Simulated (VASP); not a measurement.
A run of VASP 6.6.1 is set up as follows.

run.py

```python
from ase.calculators.vasp import Vasp
from ase.dft.bandgap import bandgap
from ase.io import read

atoms = read('POSCAR')
atoms.set_initial_magnetic_moments([3.0, 0.0, 3.0])
calc = Vasp(
    directory='calc',
    xc='pbe',
    pp='PBE',
    setups={'base': 'minimal', 'Ge': '_d'},
    prec='Accurate',
    encut=520,
    ediff=1e-06,
    ismear=0,
    sigma=0.02,
    lreal=False,
    lasph=True,
    nelm=150,
    algo='Normal',
    isif=2,
    lwave=False,
    lcharg=False,
    ispin=2,
    lorbit=11,
    lmaxmix=6,
    kpts=[7, 7, 7],
    gamma=True,
)
atoms.calc = calc

print('energy (eV):', atoms.get_potential_energy())
print('free energy (eV):', atoms.get_potential_energy(force_consistent=True))
print('forces (eV/A):')
print(atoms.get_forces())
print('stress (eV/A^3, Voigt):', atoms.get_stress())
print('Fermi level (eV):', calc.get_fermi_level())
print('moment (muB):', atoms.get_magnetic_moment())
print('site moments (muB):', atoms.get_magnetic_moments())
gap, top, bottom = bandgap(calc)
print('band gap (eV):', gap, 'from (spin, k, band)', top, 'to', bottom)
```

File POSCAR:

```
NdFeGe
1.0
    4.2056977327      0.0000000000      0.0000000000
   -2.1028488664      3.6422410772      0.0000000000
    0.0000000000      0.0000000000      4.1242890000
Nd Ge Fe
1 1 1
Direct
    0.6666666667      0.3333333333      0.0000000000
    0.3333333333      0.6666666667      0.5000000000
    0.0000000000      0.0000000000      0.5000000000
```

Potentials or basis: VASP PAW PBE potentials, release 64 (Nd, Ge_d, Fe).

Launch:

```console
$ python run.py
```

(1) Predict the site moments.

(2) Predict the net moment.

Results:

(1) Nd +3.01; Ge -0.05; Fe +1.83 μB.

(2) 5.12 μB per cell.

Caveat: the magnetic or orbital state may not be the lowest; spin-orbit coupling is left out, which moves the levels of the heavy elements; without U or exact exchange the f levels are misplaced, which can close gaps and shift moments and volumes.

The PBE single point behind this (3 atoms in its input) took 3.6 min of wall time on one MPI rank of Intel Xeon Platinum 8259CL (Skylake/Cascade Lake). The host was shared with other jobs, which can slow a run.
